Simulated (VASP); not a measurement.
# TlBi2 (P6/mmm) in VASP: a series of runs

TlBi2 is run at these levels: PBEsol; tasks: single point, relaxation of cell and atoms.

All numbers are computed with VASP 6.6.1; they aren't measurements. Logs are shortened: lines on timing, memory, paths and dates and some standing lists are left out, and cuts for length are marked.

### Step 1. The cell of the first run

Symmetry: P6/mmm, No. 191, hexagonal system. The conventional cell has a = 5.673 Å, b = 5.673 Å, c = 3.286 Å, α = 90.00°, β = 90.00°, γ = 120.00°. Within 4.3 Å of Tl (site symmetry 6/mmm) lie 2 Tl at 3.29 Å and 12 Bi at 3.66 Å. Within 4.3 Å of Bi (site symmetry -6m2) lie 5 Bi at 3.28 to 3.29 Å and 6 Tl at 3.66 Å.

### Step 2. Single point, PBEsol

File INCAR:

```
ALGO = Normal
EDIFF = 1E-6
ENCUT = 520
GGA = PS
ISIF = 2
ISMEAR = 0
LASPH = True
LCHARG = False
LREAL = False
LWAVE = False
NBANDS = 28
NELM = 80
PREC = Accurate
SIGMA = 0.1
```

File KPOINTS:

```
k-points
0
Gamma
  5 5 7
```

File POSCAR:

```
TlBi2
1.0
    5.6731088251      0.0000000000      0.0000000000
   -2.8365544126      4.9130563610      0.0000000000
    0.0000000000      0.0000000000      3.2863177751
Tl Bi
1 2
Direct
    0.0000000000      0.0000000000      0.0000000000
    0.6666666667      0.3333333333      0.5000000000
    0.3333333333      0.6666666667      0.5000000000
```

Potentials or basis: VASP PAW PBE potentials, release 64 (Tl_d, Bi_d).

Command:

```console
> cat potpaw_PBE.64/Tl_d/POTCAR potpaw_PBE.64/Bi_d/POTCAR > POTCAR
> mpirun -np 1 vasp_std > vasp.out
```

OUTCAR:

```text
EDIFF = 1E-6
   ENCUT = 520
   GGA = PS
   ISIF = 2
   ISMEAR = 0
   LASPH = True
   LREAL = False
   NELM = 80
   PREC = Accurate

 ion  position               nearest neighbor table
   1  0.000  0.000  0.000-   2 3.66   3 3.66   2 3.66   3 3.66   2 3.66   2 3.66   3 3.66   3 3.66
                             2 3.66   2 3.66   3 3.66   3 3.66
   2  0.667  0.333  0.500-   3 3.28   3 3.28   3 3.28   1 3.66   1 3.66   1 3.66   1 3.66   1 3.66
                             1 3.66
   3  0.333  0.667  0.500-   2 3.28   2 3.28   2 3.28   1 3.66   1 3.66   1 3.66   1 3.66   1 3.66
                             1 3.66

  LATTYP: Found a hexagonal cell.
 ALAT       =     5.6731088251
 C/A-ratio  =     0.5792798757

  Lattice vectors:

 A1 = (   5.6731088251,   0.0000000000,   0.0000000000)
 A2 = (  -2.8365544126,   4.9130563610,   0.0000000000)
 A3 = (   0.0000000000,   0.0000000000,   3.2863177751)

Analysis of symmetry for initial positions (statically):
=====================================================================
 Subroutine PRICEL returns:
 Original cell was already a primitive cell.

 Routine SETGRP: Setting up the symmetry group for a
 hexagonal supercell.

 Subroutine GETGRP returns: Found 24 space group operations
 (whereof 24 operations were pure point group operations)
 out of a pool of 24 trial point group operations.

The static configuration has the point symmetry D_6h.

Analysis of symmetry for dynamics (positions and initial velocities):
=====================================================================
 Subroutine PRICEL returns:
 Original cell was already a primitive cell.

 Routine SETGRP: Setting up the symmetry group for a
 hexagonal supercell.

 Subroutine GETGRP returns: Found 24 space group operations
 (whereof 24 operations were pure point group operations)
 out of a pool of 24 trial point group operations.

The dynamic configuration has the point symmetry D_6h.

 Subroutine INISYM returns: Found 24 space group operations
 (whereof 24 operations are pure point group operations),
 and found     1 'primitive' translations

----------------------------------------------------------------------------------------

                                     Primitive cell

  volume of cell :      91.5972

  direct lattice vectors                    reciprocal lattice vectors
     5.673108825  0.000000000  0.000000000     0.176270195  0.101769645  0.000000000
    -2.836554413  4.913056361  0.000000000     0.000000000  0.203539289  0.000000000
     0.000000000  0.000000000  3.286317775     0.000000000  0.000000000  0.304291937

  length of vectors
     5.673108825  5.673108825  3.286317775     0.203539289  0.203539289  0.304291937

  position of ions in fractional coordinates (direct lattice)
     0.000000000  0.000000000  0.000000000
     0.666666667  0.333333333  0.500000000
     0.333333333  0.666666667  0.500000000

  ion indices of the primitive-cell ions
   primitive index   ion index
                 1           1
                 2           2
                 3           3

----------------------------------------------------------------------------------------

 KPOINTS: k-points

Automatic generation of k-mesh.
 Grid dimensions read from file:
 generate k-points for:    5    5    7

 Generating k-lattice:

  Cartesian coordinates                     Fractional coordinates (reciprocal lattice)
     0.035254039  0.020353929  0.000000000     0.200000000  0.000000000  0.000000000
     0.000000000  0.040707858  0.000000000     0.000000000  0.200000000  0.000000000
     0.000000000  0.000000000  0.043470277     0.000000000  0.000000000  0.142857143

  Length of vectors
     0.040707858  0.040707858  0.043470277

  Shift w.r.t. Gamma in fractional coordinates (k-lattice)
     0.000000000  0.000000000  0.000000000

 Subroutine IBZKPT returns following result:
 ===========================================

 Found     20 irreducible k-points:

 Following reciprocal coordinates:
            Coordinates               Weight
  0.000000  0.000000  0.000000      1.000000
  0.200000  0.000000  0.000000      6.000000
  0.400000  0.000000  0.000000      6.000000
  0.200000  0.200000  0.000000      6.000000
  0.400000  0.200000  0.000000      6.000000
  0.000000  0.000000  0.142857      2.000000
[... 12 lines left out ...]
  0.200000  0.200000  0.428571     12.000000
  0.400000  0.200000  0.428571     12.000000
   k-points           NKPTS =     20   k-points in BZ     NKDIM =     20   number of bands    NBANDS=     28
   number of dos      NEDOS =    301   number of ions     NIONS =      3
   total plane-waves  NPLWV =  42336
   dimension x,y,z NGX =    42 NGY =   42 NGZ =   24
   dimension x,y,z NGXF=    84 NGYF=   84 NGZF=   48
   ions per type =               1   2
   NGX,Y,Z   is equivalent  to a cutoff of  12.31, 12.31, 12.14 a.u.
   NGXF,Y,Z  is equivalent  to a cutoff of  24.62, 24.62, 24.28 a.u.
 SYSTEM =  unknown system
   PREC   = accura    normal or accurate (medium, high low for compatibility)
   ISTART =      0    job   : 0-new  1-cont  2-samecut
   ICHARG =      2    charge: 1-file 2-atom 10-const
   ISPIN  =      1    spin polarized calculation?
   LNONCOLLINEAR =      F non collinear calculations
   LSORBIT =      F    spin-orbit coupling
   LASPH  =      T    aspherical Exc in radial PAW
   ENCUT  =  520.0 eV  38.22 Ry    6.18 a.u.  10.55 10.55  6.11*2*pi/ulx,y,z
   NELM   =     80;   NELMIN=  2; NELMDL= -5     # of ELM steps
   EDIFF  = 0.1E-05   stopping-criterion for ELM
   LREAL  =      F    real-space projection
   EDIFFG = 0.1E-04   stopping-criterion for IOM
   NSW    =      0    number of steps for IOM
   IBRION =     -1    ionic relax: 0-MD 1-quasi-New 2-CG
   NFREE  =      0    steps in history (QN), initial steepest desc. (CG)
   ISIF   =      2    stress and relaxation
   ISYM   =      2    0-nonsym 1-usesym 2-fastsym
   POTIM  = 0.5000    time-step for ionic-motion
   TEBEG  =    0.0;   TEEND  =   0.0 temperature during run
   PSTRESS=    0.0 pullay stress
   NELECT =      43.0000    total number of electrons
   NUPDOWN=      -1.0000    fix difference up-down
   EMIN   =  10.00;   EMAX   =-10.00  energy-range for DOS
   EFERMI =   0.00;   METHOD = LEGACY
   ISMEAR =     0;   SIGMA  =   0.10  broadening in eV -4-tet -1-fermi 0-gaus
   EFERMI_NEDOS =   21; number of points for ismear=-14 and -15
   IALGO  =     38    algorithm
   IMIX   =      4    mixing-type and parameters
     AMIX     =   0.40;   BMIX     =  1.00
     AMIX_MAG =   1.60;   BMIX_MAG =  1.00
  volume/ion in A,a.u.               =      30.53       206.04
  Fermi-wavevector in a.u.,A,eV,Ry     =   1.272341  2.404376 22.025812  1.618852
  Thomas-Fermi vector in A             =   2.405225
   LORBIT       =      0    0 simple, 1 ext, 2 COOP (PROOUT), +10 PAW based schemes
   GGA     = PS    functional components
   LHFCALC =     F    Hartree Fock is set to
   AEXX    =    0.0000 exact exchange contribution
   IVDW    =     0    specifies the selected vdW correction
   LEPSILON=     F    determine dielectric tensor
   LRPA    =     F    only Hartree local field effects (RPA)
 non-spin polarized calculation
 Gauss-broadening in eV      SIGMA  =   0.10
  energy-cutoff  :      520.00
  volume of cell :       91.60
 maximum number of plane-waves:      2485
 NGX is ok and might be reduce to    42
   NGX = 21   NGY = 21   NGZ = 13

 number of electron      42.9999983 magnetization

 Free energy of the ion-electron system (eV)
  ---------------------------------------------------
  ext. energy  EPLUGINS =         0.00000000
  ---------------------------------------------------
  free energy    TOTEN  =       -11.38976023 eV

  energy without entropy =      -11.37949633  energy(sigma->0) =      -11.38462828

 E-fermi :   7.0858     XC(G=0): -10.3502

 val. band max:        7.0725651023   @ k =   0.2000   0.0000   0.4286
 cond. band min:       7.3197601022   @ k =   0.2000   0.0000   0.2857
 fundamental gap:      0.2471949999
 Fermi energy:         7.0858160752

 k-point     1 :       0.0000    0.0000    0.0000
  band No.  band energies     occupation
      1     -15.7578      2.00000
      2     -15.6560      2.00000
      3     -15.6115      2.00000
      4     -15.6115      2.00000
      5     -15.5425      2.00000
      6     -15.5425      2.00000
[... 20 lines left out ...]
     27      14.3501      0.00000
     28      16.7832      0.00000

 k-point     2 :       0.2000    0.0000    0.0000
  band No.  band energies     occupation
      1     -15.7533      2.00000
      2     -15.6787      2.00000
      3     -15.6307      2.00000
      4     -15.6035      2.00000
      5     -15.5439      2.00000
      6     -15.5388      2.00000
[... 20 lines left out ...]
     27      14.5182      0.00000
     28      16.1821      0.00000

 k-point     3 :       0.4000    0.0000    0.0000
  band No.  band energies     occupation
      1     -15.7406      2.00000
      2     -15.7109      2.00000
      3     -15.6526      2.00000
      4     -15.5996      2.00000
      5     -15.5461      2.00000
      6     -15.5308      2.00000
[... 20 lines left out ...]
     27      14.9481      0.00000
     28      15.0529      0.00000

 k-point     4 :       0.2000    0.2000    0.0000
  band No.  band energies     occupation
      1     -15.7446      2.00000
      2     -15.7013      2.00000
      3     -15.6579      2.00000
      4     -15.5862      2.00000
      5     -15.5463      2.00000
      6     -15.5316      2.00000
[... 454 lines left out ...]
     27      11.4724      0.00000
     28      13.6774      0.00000

 k-point    19 :       0.2000    0.2000    0.4286
  band No.  band energies     occupation
      1     -15.6489      2.00000
      2     -15.6369      2.00000
      3     -15.6179      2.00000
      4     -15.6130      2.00000
      5     -15.5796      2.00000
      6     -15.5601      2.00000
[... 20 lines left out ...]
     27      10.6384      0.00000
     28      13.2274      0.00000

 k-point    20 :       0.4000    0.2000    0.4286
  band No.  band energies     occupation
      1     -15.6627      2.00000
      2     -15.6392      2.00000
      3     -15.6096      2.00000
      4     -15.6081      2.00000
      5     -15.5894      2.00000
      6     -15.5698      2.00000
[... 20 lines left out ...]
     27      11.5665      0.00000
     28      13.0002      0.00000

------------------------ aborting loop because EDIFF is reached ----------------------------------------

  FORCE on cell =-STRESS in cart. coord.  units (eV):
  Direction    XX          YY          ZZ          XY          YZ          ZX
  --------------------------------------------------------------------------------------
  -------------------------------------------------------------------------------------
  Total       -0.0512657     -0.0512657     -0.0416157      0.0000000      0.0000000      0.0000000
  in kB       -0.8967157     -0.8967157     -0.7279232      0.0000000      0.0000000      0.0000000
  external PRESSURE =      -0.8404516 kB  Pullay stress =       0.0000000 kB

 VOLUME and BASIS-vectors are now :
 -----------------------------------------------------------------------------
  energy-cutoff  :      520.00
  volume of cell :       91.60
      direct lattice vectors                 reciprocal lattice vectors
     5.673108825  0.000000000  0.000000000     0.176270195  0.101769645  0.000000000
    -2.836554413  4.913056361  0.000000000     0.000000000  0.203539289  0.000000000
     0.000000000  0.000000000  3.286317775     0.000000000  0.000000000  0.304291937

 POSITION                                       TOTAL-FORCE (eV/Angst)
 -----------------------------------------------------------------------------------
      0.00000      0.00000      0.00000        -0.000000      0.000000     -0.000000
      2.83655      1.63769      1.64316        -0.000000      0.000000      0.000000
     -0.00000      3.27537      1.64316         0.000000     -0.000000     -0.000000
 -----------------------------------------------------------------------------------
    total drift:                                0.000000      0.000000     -0.000000

  FREE ENERGIE OF THE ION-ELECTRON SYSTEM (eV)
  ---------------------------------------------------
  free  energy   TOTEN  =       -11.3897602295 eV

  energy  without entropy=      -11.3794963334  energy(sigma->0) =      -11.38462828
```

Wall time 27 s (1 thread of Intel Xeon Platinum 8488C (Sapphire Rapids), shared host); peak memory 0.21 GiB.

Results:

| Item | Value |
| --- | --- |
| Free energy | -11.3898 eV |
| Pressure | -0.1 GPa |
| Band gap on the k mesh | zero (an odd number of electrons rules out a gap without spin polarisation) |

Levels at points of the mesh, in eV from the Fermi level:
```
           k point  band 19  band 20  band 21  band 22  band 23  band 24  band 25  band 26
(0.00, 0.00, 0.00)    -3.14    -3.14    -1.89    -1.89     2.91     6.15     6.78     6.78
```

Caveat: the PAW data sets were made with another functional, which shifts forces and pressure a little; spin-orbit coupling is left out, which moves the levels of the heavy elements.

### Step 3. Relaxation of cell and atoms, PBEsol

This run uses another cell than the first one, of 31.93 Å³/atom.

File INCAR:

```
PREC = Accurate ; ENCUT = 600
EDIFF = 1E-6 ; ISMEAR = 0
SIGMA = 0.1 ; LREAL = False
LASPH = True ; NELM = 100
ALGO = Normal ; ISIF = 3
LWAVE = False ; LCHARG = False
GGA = PS ; IBRION = 2
NSW = 80 ; EDIFFG = -0.03
```

File KPOINTS:

```
Automatic mesh
0
Gamma
  5 5 7
```

File POSCAR:

```
TlBi2
1.0
    5.7086650000      0.0000000000      0.0000000000
   -2.8543325000      4.9438489117      0.0000000000
    0.0000000000      0.0000000000      3.3937560000
Tl Bi
1 2
Direct
    0.0000000000      0.0000000000      0.0000000000
    0.6666670000      0.3333330000      0.5000000000
    0.3333330000      0.6666670000      0.5000000000
```

Potentials or basis: VASP PAW PBE potentials, release 64 (Tl_d, Bi_d).

Command:

```console
> cat potpaw_PBE.64/Tl_d/POTCAR potpaw_PBE.64/Bi_d/POTCAR > POTCAR
> mpirun -np 1 vasp_std > vasp.out
```

Run time: 92 s. Hardware: 1 thread of Intel Xeon Platinum 8488C (Sapphire Rapids), shared host; peak memory 0.28 GiB.

The run converged. Its results:

- Free energy: -11.3909 eV
- Relaxed volume: 30.50 Å³/atom
- Relaxed cell: a = 5.672 Å, b = 5.672 Å, c = 3.284 Å, α = 90.00°, β = 90.00°, γ = 120.00°
- Space group after relaxing (to 0.1 Å): P6/mmm (No. 191)
- Energy gained by relaxing: 12.7 meV/atom
- Ionic steps: 4
- Pressure after relaxing: 0.1 GPa
- Band gap on the k mesh: zero (an odd number of electrons rules out a gap without spin polarisation)

Stress tensor (GPa, compression positive):
```
0.03 0.00 0.00
0.00 0.03 0.00
0.00 0.00 0.12
```

The path:
```csv
step,energy change (eV),largest force (eV/Å),pressure (GPa),volume (Å³)
1,0.0000,0.0000,-1.95,95.78
2,-0.0353,0.0000,0.63,90.49
3,-0.0363,0.0000,0.21,91.21
4,-0.0382,0.0000,0.06,91.50
```

Final structure:
```
CELL_PARAMETERS angstrom
5.67178 0.00000 0.00000
-2.83589 4.91191 0.00000
0.00000 0.00000 3.28421
ATOMIC_POSITIONS crystal
Tl 0.00000 0.00000 0.00000
Bi 0.66667 0.33333 0.50000
Bi 0.33333 0.66667 0.50000
```

Levels at points of the mesh, in eV from the Fermi level:
```tsv
k point	band 20	band 21	band 22	band 23	band 24	band 25
(0.00, 0.00, 0.00)	-3.14	-1.89	-1.89	2.92	6.16	6.78
```

Caveat: the PAW data sets were made with another functional, which shifts forces and pressure a little; spin-orbit coupling is left out, which moves the levels of the heavy elements.
